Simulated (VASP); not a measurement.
# B2Pt3 (P-3m1) in VASP: a series of runs

B2Pt3 is run at these levels: PBE; tasks: single point.

Everything below comes from runs of VASP 6.6.1. Logs are shortened: lines on timing, memory, paths and dates and some standing lists are left out, and cuts for length are marked.

### 1 The cell of the first run

Symmetry: P-3m1, No. 164, trigonal system. The conventional cell has a = 3.649 Å, b = 3.649 Å, c = 5.462 Å, α = 90.00°, β = 90.00°, γ = 120.00°. B (site symmetry 3m) has 7 Pt at 2.16 to 2.49 Å within 2.9 Å. Within 2.9 Å of Pt (site symmetry 3m) lie 4 B at 2.16 to 2.31 Å and 6 Pt at 2.78 to 2.79 Å. Pt (site symmetry -3m) has 6 B at 2.49 Å and 6 Pt at 2.78 Å within 3.3 Å.

### 2 Single point, PBE

INCAR reads:

```
SYSTEM = B2Pt3
PREC     = Accurate       ! precision mode
ENCUT    = 500            ! plane-wave cutoff, eV
EDIFF    = 1E-6           ! SCF threshold, eV
ISMEAR   = 0              ! smearing method
SIGMA    = 0.1            ! smearing width, eV
LREAL    = .False.        ! projectors in reciprocal space
LASPH    = .True.         ! aspherical terms in the spheres
NELM     = 120            ! most SCF steps
ALGO     = Normal         ! electronic algorithm
ISIF     = 2              ! what is computed and relaxed
LWAVE    = .False.        ! write WAVECAR
LCHARG   = .False.        ! write CHGCAR
GGA      = PE             ! functional
NBANDS   = 26             ! bands
GGA_COMPAT= .False.
```

KPOINTS reads:

```
regular mesh
0
Gamma
  6 6 4
  0 0 0
```

POSCAR reads:

```
B2Pt3
1.0
    3.6494673392      0.0000000000      0.0000000000
   -1.8247336696      3.1605314260      0.0000000000
    0.0000000000      0.0000000000      5.4622358065
B Pt
2 3
Direct
    0.3333333333      0.6666666667      0.2445063536
    0.6666666667      0.3333333333      0.7554936464
    0.3333333333      0.6666666667      0.6667481538
    0.6666666667      0.3333333333      0.3332518462
    0.0000000000      0.0000000000      0.0000000000
```

Potentials or basis: VASP PAW PBE potentials, release 64 (B, Pt).

The run is started by

```console
> cat potpaw_PBE.64/B/POTCAR potpaw_PBE.64/Pt/POTCAR > POTCAR
> mpirun -np 1 vasp_std > vasp.out
```

OUTCAR:

```text
SYSTEM = B2Pt3
   PREC = Accurate
   ENCUT = 500
   EDIFF = 1E-6
   ISMEAR = 0
   LREAL = .False.
   LASPH = .True.
   NELM = 120
   ISIF = 2
   GGA = PE

 ion  position               nearest neighbor table
   1  0.333  0.667  0.245-   4 2.16   4 2.16   4 2.16   3 2.31   5 2.49   5 2.49   5 2.49
   2  0.667  0.333  0.755-   3 2.16   3 2.16   3 2.16   4 2.31   5 2.49   5 2.49   5 2.49
   3  0.333  0.667  0.667-   2 2.16   2 2.16   2 2.16   1 2.31   5 2.78   5 2.78   5 2.78   4 2.79
                             4 2.79   4 2.79
   4  0.667  0.333  0.333-   1 2.16   1 2.16   1 2.16   2 2.31   5 2.78   5 2.78   5 2.78   3 2.79
                             3 2.79   3 2.79
   5  0.000  0.000  0.000-   1 2.49   2 2.49   1 2.49   2 2.49   2 2.49   1 2.49   3 2.78   4 2.78
                             4 2.78   3 2.78   4 2.78   3 2.78

  LATTYP: Found a hexagonal cell.
 ALAT       =     3.6494673392
 C/A-ratio  =     1.4967213839

  Lattice vectors:

 A1 = (   3.6494673392,   0.0000000000,   0.0000000000)
 A2 = (  -1.8247336696,   3.1605314260,   0.0000000000)
 A3 = (   0.0000000000,   0.0000000000,   5.4622358065)

Analysis of symmetry for initial positions (statically):
=====================================================================
 Subroutine PRICEL returns:
 Original cell was already a primitive cell.

 Routine SETGRP: Setting up the symmetry group for a
 hexagonal supercell.

 Subroutine GETGRP returns: Found 12 space group operations
 (whereof 12 operations were pure point group operations)
 out of a pool of 24 trial point group operations.

The static configuration has the point symmetry D_3d.

Analysis of symmetry for dynamics (positions and initial velocities):
=====================================================================
 Subroutine PRICEL returns:
 Original cell was already a primitive cell.

 Routine SETGRP: Setting up the symmetry group for a
 hexagonal supercell.

 Subroutine GETGRP returns: Found 12 space group operations
 (whereof 12 operations were pure point group operations)
 out of a pool of 24 trial point group operations.

The dynamic configuration has the point symmetry D_3d.

 Subroutine INISYM returns: Found 12 space group operations
 (whereof 12 operations are pure point group operations),
 and found     1 'primitive' translations

----------------------------------------------------------------------------------------

                                     Primitive cell

  volume of cell :      63.0028

  direct lattice vectors                    reciprocal lattice vectors
     3.649467339  0.000000000  0.000000000     0.274012591  0.158201243  0.000000000
    -1.824733670  3.160531426  0.000000000     0.000000000  0.316402486  0.000000000
     0.000000000  0.000000000  5.462235806     0.000000000  0.000000000  0.183075216

  length of vectors
     3.649467339  3.649467339  5.462235806     0.316402486  0.316402486  0.183075216

  position of ions in fractional coordinates (direct lattice)
     0.333333333  0.666666667  0.244506354
     0.666666667  0.333333333  0.755493646
     0.333333333  0.666666667  0.666748154
     0.666666667  0.333333333  0.333251846
     0.000000000  0.000000000  0.000000000

  ion indices of the primitive-cell ions
   primitive index   ion index
                 1           1
                 2           2
                 3           3
                 4           4
                 5           5

----------------------------------------------------------------------------------------

 KPOINTS: regular mesh

Automatic generation of k-mesh.
 Grid dimensions read from file:
 generate k-points for:    6    6    4

 Generating k-lattice:

  Cartesian coordinates                     Fractional coordinates (reciprocal lattice)
     0.045668765  0.026366874  0.000000000     0.166666667  0.000000000  0.000000000
     0.000000000  0.052733748  0.000000000     0.000000000  0.166666667  0.000000000
     0.000000000  0.000000000  0.045768804     0.000000000  0.000000000  0.250000000

  Length of vectors
     0.052733748  0.052733748  0.045768804

  Shift w.r.t. Gamma in fractional coordinates (k-lattice)
     0.000000000  0.000000000  0.000000000

 Subroutine IBZKPT returns following result:
 ===========================================

 Found     24 irreducible k-points:

 Following reciprocal coordinates:
            Coordinates               Weight
  0.000000  0.000000  0.000000      1.000000
  0.166667  0.000000  0.000000      6.000000
  0.333333 -0.000000  0.000000      6.000000
  0.500000  0.000000  0.000000      3.000000
  0.166667  0.166667  0.000000      6.000000
  0.333333  0.166667  0.000000     12.000000
[... 16 lines left out ...]
  0.333333  0.166667  0.500000     12.000000
  0.333333  0.333333  0.500000      2.000000
   k-points           NKPTS =     24   k-points in BZ     NKDIM =     24   number of bands    NBANDS=     26
   number of dos      NEDOS =    301   number of ions     NIONS =      5
   total plane-waves  NPLWV =  31360
   dimension x,y,z NGX =    28 NGY =   28 NGZ =   40
   dimension x,y,z NGXF=    56 NGYF=   56 NGZF=   80
   ions per type =               2   3
   NGX,Y,Z   is equivalent  to a cutoff of  12.75, 12.75, 12.17 a.u.
   NGXF,Y,Z  is equivalent  to a cutoff of  25.51, 25.51, 24.35 a.u.
 SYSTEM =  B2Pt3
   PREC   = accura    normal or accurate (medium, high low for compatibility)
   ISTART =      0    job   : 0-new  1-cont  2-samecut
   ICHARG =      2    charge: 1-file 2-atom 10-const
   ISPIN  =      1    spin polarized calculation?
   LNONCOLLINEAR =      F non collinear calculations
   LSORBIT =      F    spin-orbit coupling
   LASPH  =      T    aspherical Exc in radial PAW
   ENCUT  =  500.0 eV  36.75 Ry    6.06 a.u.   6.65  6.65  9.96*2*pi/ulx,y,z
   NELM   =    120;   NELMIN=  2; NELMDL= -5     # of ELM steps
   EDIFF  = 0.1E-05   stopping-criterion for ELM
   LREAL  =      F    real-space projection
   EDIFFG = 0.1E-04   stopping-criterion for IOM
   NSW    =      0    number of steps for IOM
   IBRION =     -1    ionic relax: 0-MD 1-quasi-New 2-CG
   NFREE  =      0    steps in history (QN), initial steepest desc. (CG)
   ISIF   =      2    stress and relaxation
   ISYM   =      2    0-nonsym 1-usesym 2-fastsym
   POTIM  = 0.5000    time-step for ionic-motion
   TEBEG  =    0.0;   TEEND  =   0.0 temperature during run
   PSTRESS=    0.0 pullay stress
   NELECT =      36.0000    total number of electrons
   NUPDOWN=      -1.0000    fix difference up-down
   EMIN   =  10.00;   EMAX   =-10.00  energy-range for DOS
   EFERMI =   0.00;   METHOD = LEGACY
   ISMEAR =     0;   SIGMA  =   0.10  broadening in eV -4-tet -1-fermi 0-gaus
   EFERMI_NEDOS =   21; number of points for ismear=-14 and -15
   IALGO  =     38    algorithm
   IMIX   =      4    mixing-type and parameters
     AMIX     =   0.40;   BMIX     =  1.00
     AMIX_MAG =   1.60;   BMIX_MAG =  1.00
  volume/ion in A,a.u.               =      12.60        85.03
  Fermi-wavevector in a.u.,A,eV,Ry     =   1.358488  2.567169 25.109393  1.845488
  Thomas-Fermi vector in A             =   2.485317
   LORBIT       =      0    0 simple, 1 ext, 2 COOP (PROOUT), +10 PAW based schemes
   GGA     = PE    functional components
   LHFCALC =     F    Hartree Fock is set to
   AEXX    =    0.0000 exact exchange contribution
   IVDW    =     0    specifies the selected vdW correction
   LEPSILON=     F    determine dielectric tensor
   LRPA    =     F    only Hartree local field effects (RPA)
 non-spin polarized calculation
 Gauss-broadening in eV      SIGMA  =   0.10
  energy-cutoff  :      500.00
  volume of cell :       63.00
 maximum number of plane-waves:      1640
 NGX is ok and might be reduce to    28
   NGX = 13   NGY = 13   NGZ = 19

 number of electron      36.0000000 magnetization

 Free energy of the ion-electron system (eV)
  ---------------------------------------------------
  ext. energy  EPLUGINS =         0.00000000
  ---------------------------------------------------
  free energy    TOTEN  =       -32.15403566 eV

  energy without entropy =      -32.13905353  energy(sigma->0) =      -32.14654460

 E-fermi :  10.5091     XC(G=0): -12.7395

 val. band max:       10.4247202704   @ k =   0.3333   0.1667   0.0000
 cond. band min:      10.5326298687   @ k =   0.3333   0.3333   0.5000
 fundamental gap:      0.1079095983
 Fermi energy:        10.5091353772

 k-point     1 :       0.0000    0.0000    0.0000
  band No.  band energies     occupation
      1      -2.2558      2.00000
      2       0.4998      2.00000
      3       3.0616      2.00000
      4       3.2179      2.00000
      5       3.2179      2.00000
      6       3.6328      2.00000
[... 18 lines left out ...]
     25      15.9682      0.00000
     26      19.6987      0.00000

 k-point     2 :       0.1667    0.0000    0.0000
  band No.  band energies     occupation
      1      -1.8083      2.00000
      2       0.6248      2.00000
      3       3.0245      2.00000
      4       3.3685      2.00000
      5       3.5037      2.00000
      6       3.6511      2.00000
[... 18 lines left out ...]
     25      16.7758      0.00000
     26      18.5818      0.00000

 k-point     3 :       0.3333   -0.0000    0.0000
  band No.  band energies     occupation
      1      -0.6367      2.00000
      2       0.7242      2.00000
      3       2.9851      2.00000
      4       3.3783      2.00000
      5       3.8269      2.00000
      6       3.8355      2.00000
[... 572 lines left out ...]
 k-point    23 :       0.3333    0.1667    0.5000
  band No.  band energies     occupation
      1       0.5529      2.00000
      2       1.0226      2.00000
      3       2.2061      2.00000
      4       3.0080      2.00000
      5       3.9671      2.00000
      6       4.3341      2.00000
[... 18 lines left out ...]
     25      18.4630      0.00000
     26      19.1464      0.00000

 k-point    24 :       0.3333    0.3333    0.5000
  band No.  band energies     occupation
      1       1.0942      2.00000
      2       1.0942      2.00000
      3       3.0223      2.00000
      4       3.0223      2.00000
      5       3.3493      2.00000
      6       4.3713      2.00000
[... 18 lines left out ...]
     25      18.4197      0.00000
     26      18.4197      0.00000

------------------------ aborting loop because EDIFF is reached ----------------------------------------

  FORCE on cell =-STRESS in cart. coord.  units (eV):
  Direction    XX          YY          ZZ          XY          YZ          ZX
  --------------------------------------------------------------------------------------
  -------------------------------------------------------------------------------------
  Total       -0.4643158     -0.4643158      0.8365034      0.0000000      0.0000000     -0.0000000
  in kB      -11.8076638    -11.8076638     21.2724867      0.0000000      0.0000000     -0.0000000
  external PRESSURE =      -0.7809470 kB  Pullay stress =       0.0000000 kB

 VOLUME and BASIS-vectors are now :
 -----------------------------------------------------------------------------
  energy-cutoff  :      500.00
  volume of cell :       63.00
      direct lattice vectors                 reciprocal lattice vectors
     3.649467339  0.000000000  0.000000000     0.274012591  0.158201243  0.000000000
    -1.824733670  3.160531426  0.000000000     0.000000000  0.316402486  0.000000000
     0.000000000  0.000000000  5.462235806     0.000000000  0.000000000  0.183075216

 POSITION                                       TOTAL-FORCE (eV/Angst)
 -----------------------------------------------------------------------------------
     -0.00000      2.10702      1.33555        -0.000000     -0.000000     -0.012775
      1.82473      1.05351      4.12668         0.000000      0.000000      0.012775
     -0.00000      2.10702      3.64194         0.000000      0.000000     -0.022355
      1.82473      1.05351      1.82030        -0.000000      0.000000      0.022355
      0.00000      0.00000      0.00000        -0.000000      0.000000      0.000000
 -----------------------------------------------------------------------------------
    total drift:                               -0.000000      0.000000      0.000000

  FREE ENERGIE OF THE ION-ELECTRON SYSTEM (eV)
  ---------------------------------------------------
  free  energy   TOTEN  =       -32.1540356590 eV

  energy  without entropy=      -32.1390535336  energy(sigma->0) =      -32.14654460
```

Run time: 32 s. Hardware: 1 thread of Intel Xeon (Emerald Rapids), shared host; peak memory 0.19 GiB.

What came out:

- Free energy: -32.1540 eV
- Pressure: -0.1 GPa
- Largest force: 0.022 eV/Å
- Band gap on the k mesh: zero (bands 18 and 19 overlap by 1.74 eV)

Forces on the atoms (eV/Å):
```
B    0.000  0.000 -0.013
B    0.000  0.000  0.013
Pt   0.000  0.000 -0.022
Pt   0.000  0.000  0.022
Pt   0.000  0.000  0.000
```

Caveat: spin-orbit coupling is left out, which moves the levels of the heavy elements.

### 3 Single point, PBE

INCAR reads:

```
SYSTEM = B2Pt3
ALGO = Normal
EDIFF = 1E-6
ENCUT = 500
GGA = PE
GGA_COMPAT = .FALSE.
ISIF = 2
ISMEAR = 0
LASPH = .TRUE.
LCHARG = .TRUE.
LELF = .TRUE.
LREAL = .FALSE.
LVHAR = .TRUE.
LWAVE = .FALSE.
NBANDS = 26
NELM = 120
PREC = Accurate
SIGMA = 0.2
```

KPOINTS reads:

```
k-points
0
G
  5 5 3
  0 0 0
```

POSCAR reads:

```
B2Pt3
1.0
    3.6469870649     -0.0000000028      0.0000000000
   -1.8234935300      3.1583834469      0.0000000000
    0.0000000000      0.0000000000      5.4641982593
B Pt
2 3
Direct
    0.3333333333      0.6666666667      0.2453040780
    0.6666666667      0.3333333333      0.7546959220
    0.3333333333      0.6666666667      0.6667023810
    0.6666666667      0.3333333333      0.3332976190
    0.0000000000      0.0000000000      0.0000000000
```

Potentials or basis: VASP PAW PBE potentials, release 64 (B, Pt).

The run is started by

```console
> cat potpaw_PBE.64/B/POTCAR potpaw_PBE.64/Pt/POTCAR > POTCAR
> mpirun -np 1 vasp_std > vasp.out
```

Wall time 38 s (1 thread of Intel Xeon 8481C, shared host); peak memory 0.18 GiB.

It converged, with:

| Quantity | Value |
| --- | --- |
| Free energy | -32.1463 eV |
| Pressure | -0.2 GPa |
| Largest force | 0.013 eV/Å |
| Band gap on the k mesh | zero (bands 18 and 19 overlap by 0.61 eV) |

Forces on the atoms (eV/Å):
```
B    0.000  0.000 -0.008
B    0.000  0.000  0.008
Pt   0.000  0.000  0.013
Pt   0.000  0.000 -0.013
Pt   0.000  0.000  0.000
```

Stress tensor (GPa, compression positive):
```
-0.13  0.00  0.00
 0.00 -0.13  0.00
 0.00  0.00 -0.29
```

Levels at points of the mesh, in eV from the Fermi level:
| k point | band 16 | band 17 | band 18 | band 19 | band 20 | band 21 |
| --- | --- | --- | --- | --- | --- | --- |
| (0.00, 0.00, 0.00) | -2.50 | -2.50 | -2.18 | 2.51 | 4.20 | 4.20 |

Caveat: the k points lie up to 0.40 Å⁻¹ apart, too coarse for converged energies and pressures of a metal; spin-orbit coupling is left out, which moves the levels of the heavy elements.

The gap in the log of VASP goes by the Fermi energy; the results here count the filled bands.